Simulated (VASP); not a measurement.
# ZnAg (Pm-3m) in VASP: notebook

ZnAg is run at these levels: PBEsol; tasks: single point, relaxation of cell and atoms.

Everything below comes from runs of VASP 6.6.1. Logs are shortened: lines on timing, memory, paths and dates and some standing lists are left out, and cuts for length are marked.

## (1) The cell of the first run

It takes space group Pm-3m (No. 221, cubic). The conventional cell has a = 3.116 Å, b = 3.116 Å, c = 3.116 Å, α = 90.00°, β = 90.00°, γ = 90.00°. Within 3.6 Å of Zn (site symmetry m-3m) lie 8 Ag at 2.70 Å and 6 Zn at 3.12 Å. Within 3.6 Å of Ag (site symmetry m-3m) lie 8 Zn at 2.70 Å and 6 Ag at 3.12 Å.

## (2) Single point, PBEsol

Input file INCAR:

```
SYSTEM = ZnAg
ALGO = Normal
EDIFF = 1E-7
ENCUT = 520
GGA = PS
ISIF = 2
ISMEAR = 0
LASPH = .True.
LCHARG = .False.
LREAL = .False.
LWAVE = .False.
NBANDS = 18
NELM = 100
PREC = Accurate
SIGMA = 0.1
```

Input file KPOINTS:

```
k-points
0
Gamma
  14 14 14
  0 0 0
```

Input file POSCAR:

```
ZnAg
1.0
    3.1164809476      0.0000000000      0.0000000000
    0.0000000000      3.1164809476      0.0000000000
    0.0000000000      0.0000000000      3.1164809476
Zn Ag
1 1
Direct
    0.5000000000      0.5000000000      0.5000000000
    0.0000000000      0.0000000000      0.0000000000
```

Potentials or basis: VASP PAW PBE potentials, release 64 (Zn, Ag).

Started as:

```
$ cat potpaw_PBE.64/Zn/POTCAR potpaw_PBE.64/Ag/POTCAR > POTCAR
$ mpirun -np 1 vasp_std > vasp.out
```

OUTCAR:

```text
SYSTEM = ZnAg
   EDIFF = 1E-7
   ENCUT = 520
   GGA = PS
   ISIF = 2
   ISMEAR = 0
   LASPH = .True.
   LREAL = .False.
   NELM = 100
   PREC = Accurate

 ion  position               nearest neighbor table
   1  0.500  0.500  0.500-   2 2.70   2 2.70   2 2.70   2 2.70   2 2.70   2 2.70   2 2.70   2 2.70

   2  0.000  0.000  0.000-   1 2.70   1 2.70   1 2.70   1 2.70   1 2.70   1 2.70   1 2.70   1 2.70

  LATTYP: Found a simple cubic cell.
 ALAT       =     3.1164809476

  Lattice vectors:

 A1 = (   3.1164809476,   0.0000000000,   0.0000000000)
 A2 = (   0.0000000000,   3.1164809476,   0.0000000000)
 A3 = (   0.0000000000,   0.0000000000,   3.1164809476)

Analysis of symmetry for initial positions (statically):
=====================================================================
 Subroutine PRICEL returns:
 Original cell was already a primitive cell.

 Routine SETGRP: Setting up the symmetry group for a
 simple cubic supercell.

 Subroutine GETGRP returns: Found 48 space group operations
 (whereof 48 operations were pure point group operations)
 out of a pool of 48 trial point group operations.

The static configuration has the point symmetry O_h .

Analysis of symmetry for dynamics (positions and initial velocities):
=====================================================================
 Subroutine PRICEL returns:
 Original cell was already a primitive cell.

 Routine SETGRP: Setting up the symmetry group for a
 simple cubic supercell.

 Subroutine GETGRP returns: Found 48 space group operations
 (whereof 48 operations were pure point group operations)
 out of a pool of 48 trial point group operations.

The dynamic configuration has the point symmetry O_h .

 Subroutine INISYM returns: Found 48 space group operations
 (whereof 48 operations are pure point group operations),
 and found     1 'primitive' translations

----------------------------------------------------------------------------------------

                                     Primitive cell

  volume of cell :      30.2687

  direct lattice vectors                    reciprocal lattice vectors
     3.116480948  0.000000000  0.000000000     0.320874736  0.000000000  0.000000000
     0.000000000  3.116480948  0.000000000     0.000000000  0.320874736  0.000000000
     0.000000000  0.000000000  3.116480948     0.000000000  0.000000000  0.320874736

  length of vectors
     3.116480948  3.116480948  3.116480948     0.320874736  0.320874736  0.320874736

  position of ions in fractional coordinates (direct lattice)
     0.500000000  0.500000000  0.500000000
     0.000000000  0.000000000  0.000000000

  ion indices of the primitive-cell ions
   primitive index   ion index
                 1           1
                 2           2

----------------------------------------------------------------------------------------

 KPOINTS: k-points

Automatic generation of k-mesh.
 Grid dimensions read from file:
 generate k-points for:   14   14   14

 Generating k-lattice:

  Cartesian coordinates                     Fractional coordinates (reciprocal lattice)
     0.022919624  0.000000000  0.000000000     0.071428571  0.000000000  0.000000000
     0.000000000  0.022919624  0.000000000     0.000000000  0.071428571  0.000000000
     0.000000000  0.000000000  0.022919624     0.000000000  0.000000000  0.071428571

  Length of vectors
     0.022919624  0.022919624  0.022919624

  Shift w.r.t. Gamma in fractional coordinates (k-lattice)
     0.000000000  0.000000000  0.000000000

 Subroutine IBZKPT returns following result:
 ===========================================

 Found    120 irreducible k-points:

 Following reciprocal coordinates:
            Coordinates               Weight
  0.000000  0.000000  0.000000      1.000000
  0.071429  0.000000  0.000000      6.000000
  0.142857  0.000000  0.000000      6.000000
  0.214286  0.000000  0.000000      6.000000
  0.285714  0.000000  0.000000      6.000000
  0.357143  0.000000  0.000000      6.000000
[... 16 lines left out ...]
  0.285714  0.214286  0.000000     24.000000
  0.357143  0.214286  0.000000     24.000000
 [... further k-points ...]
   k-points           NKPTS =    120   k-points in BZ     NKDIM =    120   number of bands    NBANDS=     18
   number of dos      NEDOS =    301   number of ions     NIONS =      2
   total plane-waves  NPLWV =  13824
   dimension x,y,z NGX =    24 NGY =   24 NGZ =   24
   dimension x,y,z NGXF=    48 NGYF=   48 NGZF=   48
   ions per type =               1   1
   NGX,Y,Z   is equivalent  to a cutoff of  12.80, 12.80, 12.80 a.u.
   NGXF,Y,Z  is equivalent  to a cutoff of  25.61, 25.61, 25.61 a.u.
 SYSTEM =  ZnAg
   PREC   = accura    normal or accurate (medium, high low for compatibility)
   ISTART =      0    job   : 0-new  1-cont  2-samecut
   ICHARG =      2    charge: 1-file 2-atom 10-const
   ISPIN  =      1    spin polarized calculation?
   LNONCOLLINEAR =      F non collinear calculations
   LSORBIT =      F    spin-orbit coupling
   LASPH  =      T    aspherical Exc in radial PAW
   ENCUT  =  520.0 eV  38.22 Ry    6.18 a.u.   5.79  5.79  5.79*2*pi/ulx,y,z
   NELM   =    100;   NELMIN=  2; NELMDL= -5     # of ELM steps
   EDIFF  = 0.1E-06   stopping-criterion for ELM
   LREAL  =      F    real-space projection
   EDIFFG = 0.1E-05   stopping-criterion for IOM
   NSW    =      0    number of steps for IOM
   IBRION =     -1    ionic relax: 0-MD 1-quasi-New 2-CG
   NFREE  =      0    steps in history (QN), initial steepest desc. (CG)
   ISIF   =      2    stress and relaxation
   ISYM   =      2    0-nonsym 1-usesym 2-fastsym
   POTIM  = 0.5000    time-step for ionic-motion
   TEBEG  =    0.0;   TEEND  =   0.0 temperature during run
   PSTRESS=    0.0 pullay stress
   NELECT =      23.0000    total number of electrons
   NUPDOWN=      -1.0000    fix difference up-down
   EMIN   =  10.00;   EMAX   =-10.00  energy-range for DOS
   EFERMI =   0.00;   METHOD = LEGACY
   ISMEAR =     0;   SIGMA  =   0.10  broadening in eV -4-tet -1-fermi 0-gaus
   EFERMI_NEDOS =   21; number of points for ismear=-14 and -15
   IALGO  =     38    algorithm
   IMIX   =      4    mixing-type and parameters
     AMIX     =   0.40;   BMIX     =  1.00
     AMIX_MAG =   1.60;   BMIX_MAG =  1.00
  volume/ion in A,a.u.               =      15.13       102.13
  Fermi-wavevector in a.u.,A,eV,Ry     =   1.493893  2.823049 30.364363  2.231718
  Thomas-Fermi vector in A             =   2.606236
   LORBIT       =      0    0 simple, 1 ext, 2 COOP (PROOUT), +10 PAW based schemes
   GGA     = PS    functional components
   LHFCALC =     F    Hartree Fock is set to
   AEXX    =    0.0000 exact exchange contribution
   IVDW    =     0    specifies the selected vdW correction
   LEPSILON=     F    determine dielectric tensor
   LRPA    =     F    only Hartree local field effects (RPA)
 non-spin polarized calculation
 Gauss-broadening in eV      SIGMA  =   0.10
  energy-cutoff  :      520.00
  volume of cell :       30.27
 maximum number of plane-waves:       840
 NGX is ok and might be reduce to    24
   NGX = 11   NGY = 11   NGZ = 11

 number of electron      22.9999972 magnetization

 Free energy of the ion-electron system (eV)
  ---------------------------------------------------
  ext. energy  EPLUGINS =         0.00000000
  ---------------------------------------------------
  free energy    TOTEN  =        -5.02312344 eV

  energy without entropy =       -5.02151982  energy(sigma->0) =       -5.02232163

 E-fermi :   6.6425     XC(G=0): -12.4579

 val. band max:        6.5644839414   @ k =   0.5000   0.5000   0.2143
 cond. band min:       6.6667845299   @ k =   0.4286   0.3571   0.2143
 fundamental gap:      0.1023005885
 Fermi energy:         6.6425109481

 k-point     1 :       0.0000    0.0000    0.0000
  band No.  band energies     occupation
      1      -3.1829      2.00000
      2      -1.4426      2.00000
      3      -1.4426      2.00000
      4      -0.7720      2.00000
      5      -0.7720      2.00000
      6      -0.7720      2.00000
[... 10 lines left out ...]
     17      17.9339      0.00000
     18      26.0487      0.00000

 k-point     2 :       0.0714    0.0000    0.0000
  band No.  band energies     occupation
      1      -3.0960      2.00000
      2      -1.4244      2.00000
      3      -1.4173      2.00000
      4      -0.7734      2.00000
      5      -0.7734      2.00000
      6      -0.7646      2.00000
[... 10 lines left out ...]
     17      18.6111      0.00000
     18      25.6630      0.00000

 k-point     3 :       0.1429    0.0000    0.0000
  band No.  band energies     occupation
      1      -2.8394      2.00000
      2      -1.3720      2.00000
      3      -1.3457      2.00000
      4      -0.7769      2.00000
      5      -0.7769      2.00000
      6      -0.7434      2.00000
[... 10 lines left out ...]
     17      20.4466      0.00000
     18      24.8445      0.00000

 k-point     4 :       0.2143    0.0000    0.0000
  band No.  band energies     occupation
      1      -2.4271      2.00000
      2      -1.2926      2.00000
      3      -1.2382      2.00000
      4      -0.7810      2.00000
      5      -0.7810      2.00000
      6      -0.7123      2.00000
[... 375 lines left out ...]
      4      -0.8913      2.00000
      5      -0.7071      2.00000
      6      -0.6853      2.00000
[... 10 lines left out ...]
     17      22.5605      0.00000
     18      23.3215      0.00000

 k-point    23 :       0.2857    0.2143    0.0000
  band No.  band energies     occupation
      1      -1.5458      2.00000
      2      -1.1650      2.00000
      3      -0.9477      2.00000
      4      -0.9186      2.00000
      5      -0.7128      2.00000
      6      -0.5296      2.00000
[... 10 lines left out ...]
     17      22.4940      0.00000
     18      22.6506      0.00000

 k-point    24 :       0.3571    0.2143    0.0000
  band No.  band energies     occupation
      1      -1.3608      2.00000
      2      -1.1475      2.00000
      3      -0.9280      2.00000
      4      -0.8629      2.00000
      5      -0.7573      2.00000
      6      -0.1733      2.00000
[... 10 lines left out ...]
     17      21.2811      0.00000
     18      21.7352      0.00000

 [... further k-points ...]

------------------------ aborting loop because EDIFF is reached ----------------------------------------

  FORCE on cell =-STRESS in cart. coord.  units (eV):
  Direction    XX          YY          ZZ          XY          YZ          ZX
  --------------------------------------------------------------------------------------
  -------------------------------------------------------------------------------------
  Total        0.0299095      0.0299095      0.0299095      0.0000000      0.0000000      0.0000000
  in kB        1.5831672      1.5831672      1.5831672      0.0000000      0.0000000      0.0000000
  external PRESSURE =       1.5831672 kB  Pullay stress =       0.0000000 kB

 VOLUME and BASIS-vectors are now :
 -----------------------------------------------------------------------------
  energy-cutoff  :      520.00
  volume of cell :       30.27
      direct lattice vectors                 reciprocal lattice vectors
     3.116480948  0.000000000  0.000000000     0.320874736  0.000000000  0.000000000
     0.000000000  3.116480948  0.000000000     0.000000000  0.320874736  0.000000000
     0.000000000  0.000000000  3.116480948     0.000000000  0.000000000  0.320874736

 POSITION                                       TOTAL-FORCE (eV/Angst)
 -----------------------------------------------------------------------------------
      1.55824      1.55824      1.55824         0.000000      0.000000      0.000000
      0.00000      0.00000      0.00000         0.000000      0.000000      0.000000
 -----------------------------------------------------------------------------------
    total drift:                                0.000000      0.000000     -0.000000

  FREE ENERGIE OF THE ION-ELECTRON SYSTEM (eV)
  ---------------------------------------------------
  free  energy   TOTEN  =        -5.0231234357 eV

  energy  without entropy=       -5.0215198175  energy(sigma->0) =       -5.02232163
```

Wall time 19 s (1 thread of Intel Xeon Platinum 8488C (Sapphire Rapids), shared host); peak memory 0.18 GiB.

Results:

```yaml
Free_energy: -5.0231 eV
Pressure: 0.2 GPa
Band_gap_on_the_k_mesh: zero (an odd number of electrons rules out a gap without spin polarisation)
```

Levels at points of the mesh, in eV from the Fermi level:
| k point | band 10 | band 11 | band 12 | band 13 | band 14 | band 15 |
| --- | --- | --- | --- | --- | --- | --- |
| (0.00, 0.00, 0.00) | -4.42 | -4.42 | 5.36 | 5.36 | 5.36 | 10.75 |
| (0.50, 0.00, 0.00) | -5.30 | -4.58 | -2.69 | 10.75 | 10.75 | 11.00 |
| (0.50, 0.50, 0.00) | -4.05 | -1.80 | -1.80 | 1.56 | 2.30 | 10.98 |
| (0.50, 0.50, 0.50) | -4.01 | 1.77 | 4.10 | 4.10 | 4.10 | 4.83 |

Caveat: the PAW data sets were made with another functional, which shifts forces and pressure a little.

## (3) Relaxation of cell and atoms, PBEsol

This run uses another cell than the first one, of 16.12 Å³/atom.

Input file INCAR:

```
PREC = Accurate ; ENCUT = 600
EDIFF = 1E-7 ; ISMEAR = 0
SIGMA = 0.1 ; LREAL = F
LASPH = T ; NELM = 60
ALGO = Normal ; ISIF = 3
LWAVE = F ; LCHARG = F
GGA = PS ; IBRION = 2
NSW = 70 ; EDIFFG = -0.005
```

Input file KPOINTS:

```
regular mesh
0
Gamma
  14 14 14
```

Input file POSCAR:

```
ZnAg
1.0
    3.1825055665      0.0000000000      0.0000000000
    0.0000000000      3.1825055665      0.0000000000
    0.0000000000      0.0000000000      3.1825055665
Zn Ag
1 1
Direct
    0.5000000000      0.5000000000      0.5000000000
    0.0000000000      0.0000000000      0.0000000000
```

Potentials or basis: VASP PAW PBE potentials, release 64 (Zn, Ag).

Started as:

```
$ cat potpaw_PBE.64/Zn/POTCAR potpaw_PBE.64/Ag/POTCAR > POTCAR
$ mpirun -np 1 vasp_std > vasp.out
```

Run time: 87 s. Hardware: 1 thread of Intel Xeon Platinum 8488C (Sapphire Rapids), shared host; peak memory 0.22 GiB.

Results (log left out):

* Free energy: -5.0241 eV
* Relaxed volume: 15.15 Å³/atom
* Relaxed cell: a = 3.117 Å, b = 3.117 Å, c = 3.117 Å, α = 90.00°, β = 90.00°, γ = 90.00°
* Space group after relaxing (to 0.1 Å): Pm-3m (No. 221)
* Energy gained by relaxing: 19.6 meV/atom
* Ionic steps: 3
* Pressure after relaxing: 0.0 GPa
* Band gap on the k mesh: zero (an odd number of electrons rules out a gap without spin polarisation)

Step by step:
| step | energy change (eV) | largest force (eV/Å) | pressure (GPa) | volume (Å³) |
| --- | --- | --- | --- | --- |
| 1 | 0.0000 | 0.0000 | -5.98 | 32.23 |
| 2 | -0.0313 | 0.0000 | 3.31 | 29.51 |
| 3 | -0.0392 | 0.0000 | 0.03 | 30.29 |

Final structure:
```
Zn Ag
1.0
     3.11727    0.00000    0.00000
     0.00000    3.11727    0.00000
     0.00000    0.00000    3.11727
Zn Ag
1 1
Direct
  0.50000 0.50000 0.50000
  0.00000 0.00000 0.00000
```

Levels at points of the mesh, in eV from the Fermi level:
| k point | band 10 | band 11 | band 12 | band 13 | band 14 | band 15 |
| --- | --- | --- | --- | --- | --- | --- |
| (0.00, 0.00, 0.00) | -4.42 | -4.42 | 5.36 | 5.36 | 5.36 | 10.74 |
| (0.50, 0.00, 0.00) | -5.30 | -4.57 | -2.68 | 10.74 | 10.74 | 11.00 |
| (0.50, 0.50, 0.00) | -4.04 | -1.80 | -1.80 | 1.55 | 2.30 | 10.97 |
| (0.50, 0.50, 0.50) | -4.01 | 1.77 | 4.10 | 4.10 | 4.10 | 4.82 |

Caveat: the PAW data sets were made with another functional, which shifts forces and pressure a little.

The gap in the log of VASP goes by the Fermi energy; the results here count the filled bands.